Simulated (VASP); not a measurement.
# B2Ru (Pmmn) in VASP: further runs, part 2 of 2

VASP 6.6.1. Earlier steps stand in the parts before.

**3. Single point, PBEsol**

This run uses another cell than the first one, of 10.05 Å³/atom, 1.037 times its volume.

Input file INCAR:

```
ALGO     = Normal         # electronic algorithm
EDIFF    = 1E-6           # SCF threshold, eV
ENCUT    = 520            # plane-wave cutoff, eV
GGA      = PS             # functional
ISIF     = 2              # what is computed and relaxed
ISMEAR   = 1              # smearing method
LASPH    = T              # aspherical terms in the spheres
LCHARG   = T              # write CHGCAR
LELF     = T              # ELF
LREAL    = F              # projectors in reciprocal space
LVHAR    = T            
LWAVE    = F              # write WAVECAR
NBANDS   = 29             # bands
NELM     = 60             # most SCF steps
PREC     = Accurate       # precision mode
SIGMA    = 0.1            # smearing width, eV
```

Input file KPOINTS:

```
k-points
0
Gamma
  8 5 6
```

Input file POSCAR:

```
B2Ru
1.0
    2.9752991204      0.0000000000      0.0000000000
    0.0000000000      4.8238270206      0.0000000000
    0.0000000000      0.0000000000      4.2007277284
B Ru
4 2
Direct
    0.0000000000      0.8090000000      0.3610000000
    0.0000000000      0.1910000000      0.3610000000
    0.5000000000      0.3090000000      0.6390000000
    0.5000000000      0.6910000000      0.6390000000
    0.0000000000      0.0000000000      0.8492000000
    0.5000000000      0.5000000000      0.1508000000
```

Potentials or basis: VASP PAW PBE potentials, release 64 (B, Ru_pv).

On the command line:

```console
cat potpaw_PBE.64/B/POTCAR potpaw_PBE.64/Ru_pv/POTCAR > POTCAR
mpirun -np 1 vasp_std > vasp.out
```

OUTCAR:

```text
EDIFF = 1E-6
   ENCUT = 520
   GGA = PS
   ISIF = 2
   ISMEAR = 1
   LASPH = T
   LREAL = F
   NELM = 60
   PREC = Accurate

 ion  position               nearest neighbor table
   1  0.000  0.809  0.361-   2 1.84   4 1.98   4 1.98   5 2.25   6 2.28   6 2.28   5 2.34
   2  0.000  0.191  0.361-   1 1.84   3 1.98   3 1.98   5 2.25   6 2.28   6 2.28   5 2.34
   3  0.500  0.309  0.639-   4 1.84   2 1.98   2 1.98   6 2.25   5 2.28   5 2.28   6 2.34
   4  0.500  0.691  0.639-   3 1.84   1 1.98   1 1.98   6 2.25   5 2.28   5 2.28   6 2.34
   5  0.000  0.000  0.849-   1 2.25   2 2.25   3 2.28   4 2.28   3 2.28   4 2.28   1 2.34   2 2.34
                             6 3.10   6 3.10   6 3.10   6 3.10
   6  0.500  0.500  0.151-   3 2.25   4 2.25   1 2.28   2 2.28   1 2.28   2 2.28   3 2.34   4 2.34
                             5 3.10   5 3.10   5 3.10   5 3.10

  LATTYP: Found a simple orthorhombic cell.
 ALAT       =     2.9752991204
 B/A-ratio  =     1.4118673647
 C/A-ratio  =     1.6212914485

  Lattice vectors:

 A1 = (  -2.9752991204,   0.0000000000,   0.0000000000)
 A2 = (   0.0000000000,   0.0000000000,   4.2007277284)
 A3 = (   0.0000000000,   4.8238270206,   0.0000000000)

Analysis of symmetry for initial positions (statically):
=====================================================================
 Subroutine PRICEL returns:
 Original cell was already a primitive cell.

 Routine SETGRP: Setting up the symmetry group for a
 simple orthorhombic supercell.

 Subroutine GETGRP returns: Found  8 space group operations
 (whereof  4 operations were pure point group operations)
 out of a pool of  8 trial point group operations.

The static configuration has the point symmetry C_2v.
 The point group associated with its full space group is D_2h.

Analysis of symmetry for dynamics (positions and initial velocities):
=====================================================================
 Subroutine PRICEL returns:
 Original cell was already a primitive cell.
[... 134 lines left out ...]
   IALGO  =     38    algorithm
   IMIX   =      4    mixing-type and parameters
     AMIX     =   0.40;   BMIX     =  1.00
     AMIX_MAG =   1.60;   BMIX_MAG =  1.00
  volume/ion in A,a.u.               =      10.05        67.81
  Fermi-wavevector in a.u.,A,eV,Ry     =   1.427839  2.698224 27.738521  2.038724
  Thomas-Fermi vector in A             =   2.547965
   LORBIT       =      0    0 simple, 1 ext, 2 COOP (PROOUT), +10 PAW based schemes
   GGA     = PS    functional components
   LHFCALC =     F    Hartree Fock is set to
   AEXX    =    0.0000 exact exchange contribution
   IVDW    =     0    specifies the selected vdW correction
   LEPSILON=     F    determine dielectric tensor
   LRPA    =     F    only Hartree local field effects (RPA)
 non-spin polarized calculation
 Methfessel and Paxton  Order N= 1 SIGMA  =   0.10
  energy-cutoff  :      520.00
  volume of cell :       60.29
 maximum number of plane-waves:      1648
 NGX is ok and might be reduce to    24
   NGX = 11   NGY = 17   NGZ = 15

 number of electron      40.0000003 magnetization

 Free energy of the ion-electron system (eV)
  ---------------------------------------------------
  ext. energy  EPLUGINS =         0.00000000
  ---------------------------------------------------
  free energy    TOTEN  =       -49.60560261 eV

  energy without entropy =      -49.60510066  energy(sigma->0) =      -49.60543530

 E-fermi :   8.9072     XC(G=0): -12.6759

 val. band max:        8.9011709850   @ k =   0.1250   0.0000   0.3333
 cond. band min:       8.9473077509   @ k =   0.0000   0.0000   0.0000
 fundamental gap:      0.0461367659
 Fermi energy:         8.9071830754

 k-point     1 :       0.0000    0.0000    0.0000
  band No.  band energies     occupation
      1     -34.6640      2.00000
      2     -34.6386      2.00000
      3     -34.4015      2.00000
      4     -34.2489      2.00000
      5     -34.1997      2.00000
      6     -34.1569      2.00000
[... 757 lines left out ...]
     28      15.7732      0.00000
     29      15.8808      0.00000

 [... further k-points ...]
[... 5 lines left out ...]
  --------------------------------------------------------------------------------------
  -------------------------------------------------------------------------------------
  Total      -10.6175831    -11.2238148    -13.6100755      0.0000000      0.0000000      0.0000000
  in kB     -282.1560454   -298.2662970   -361.6797760      0.0000000      0.0000000      0.0000000
  external PRESSURE =    -314.0340395 kB  Pullay stress =       0.0000000 kB

 VOLUME and BASIS-vectors are now :
 -----------------------------------------------------------------------------
  energy-cutoff  :      520.00
  volume of cell :       60.29
      direct lattice vectors                 reciprocal lattice vectors
     2.975299120  0.000000000  0.000000000     0.336100661  0.000000000  0.000000000
     0.000000000  4.823827021  0.000000000     0.000000000  0.207304283  0.000000000
     0.000000000  0.000000000  4.200727728     0.000000000  0.000000000  0.238053991

 POSITION                                       TOTAL-FORCE (eV/Angst)
 -----------------------------------------------------------------------------------
      0.00000      3.90248      1.51646         0.000000     -0.399456      0.127483
      0.00000      0.92135      1.51646         0.000000      0.399456      0.127483
      1.48765      1.49056      2.68427        -0.000000     -0.399456     -0.127483
      1.48765      3.33326      2.68427        -0.000000      0.399456     -0.127483
      0.00000      0.00000      3.56726         0.000000      0.000000     -1.039770
      1.48765      2.41191      0.63347         0.000000      0.000000      1.039770
 -----------------------------------------------------------------------------------
    total drift:                                0.000000      0.000000      0.000000

  FREE ENERGIE OF THE ION-ELECTRON SYSTEM (eV)
  ---------------------------------------------------
  free  energy   TOTEN  =       -49.6056026150 eV

  energy  without entropy=      -49.6051006578  energy(sigma->0) =      -49.60543530
```

OSZICAR:

```text
N       E                     dE             d eps       ncg     rms          rms(c)
DAV:   1     0.324658973461E+03    0.32466E+03   -0.21910E+04  3504   0.139E+03
DAV:   2    -0.420118052777E+02   -0.36667E+03   -0.35511E+03  3715   0.398E+02
DAV:   3    -0.551329029061E+02   -0.13121E+02   -0.12915E+02  4263   0.728E+01
DAV:   4    -0.553061359949E+02   -0.17323E+00   -0.17297E+00  4027   0.791E+00
DAV:   5    -0.553096552610E+02   -0.35193E-02   -0.35189E-02  4534   0.107E+00    0.296E+01
DAV:   6    -0.522096832016E+02    0.31000E+01   -0.39848E+01  3823   0.473E+01    0.111E+01
DAV:   7    -0.496895949423E+02    0.25201E+01   -0.14418E+01  3753   0.273E+01    0.490E+00
DAV:   8    -0.496169324483E+02    0.72662E-01   -0.46024E-01  3988   0.430E+00    0.177E+00
DAV:   9    -0.496066378206E+02    0.10295E-01   -0.36136E-02  4301   0.124E+00    0.304E-01
DAV:  10    -0.496056167068E+02    0.10211E-02   -0.53705E-03  4089   0.559E-01    0.983E-02
DAV:  11    -0.496056062317E+02    0.10475E-04   -0.36496E-04  4062   0.123E-01    0.277E-02
DAV:  12    -0.496056046037E+02    0.16281E-05   -0.34528E-05  4424   0.385E-02    0.147E-02
DAV:  13    -0.496056025931E+02    0.20106E-05   -0.79494E-06  4016   0.216E-02    0.247E-03
DAV:  14    -0.496056026150E+02   -0.21898E-07   -0.60053E-07  2285   0.587E-03
   1 F= -.49605603E+02 E0= -.49605435E+02  d E =-.501957E-03
```

stdout:

```text
POSCAR found type information on POSCAR B Ru
 POSCAR found :  2 types and       6 ions
 scaLAPACK will be used
 -----------------------------------------------------------------------------
|                                                                             |
|                                                                             |
|     You enforced a specific xc type in the INCAR file but a different       |
|     I HOPE YOU KNOW WHAT YOU ARE DOING!                                     |
|                                                                             |
 -----------------------------------------------------------------------------

 LDA part: xc-table for (Slater+PW92), standard interpolation
 POSCAR, INCAR and KPOINTS ok, starting setup
 FFT: planning ... GRIDC
 FFT: planning ... GRID_SOFT
 FFT: planning ... GRID
 WAVECAR not read
 entering main loop
```

Run time: 86 s. Hardware: 1 thread of Intel Xeon Platinum 8259CL at 2.50GHz (Skylake/Cascade Lake), shared host; peak memory 0.22 GiB.

What came out:

| Property | Result |
| --- | --- |
| Free energy | -49.6056 eV |
| Pressure | -31.4 GPa |
| Largest force | 1.040 eV/Å |
| Band gap on the k mesh | none (metal or under the smearing width) |

Forces in eV/Å, atoms in the order of the input:
```
B    0.000 -0.399  0.127
B    0.000  0.399  0.127
B    0.000 -0.399 -0.127
B    0.000  0.399 -0.127
Ru   0.000  0.000 -1.040
Ru   0.000  0.000  1.040
```

Caveat: the pressure on the cell as given is tens of GPa; the PAW data sets were made with another functional, which shifts forces and pressure a little.
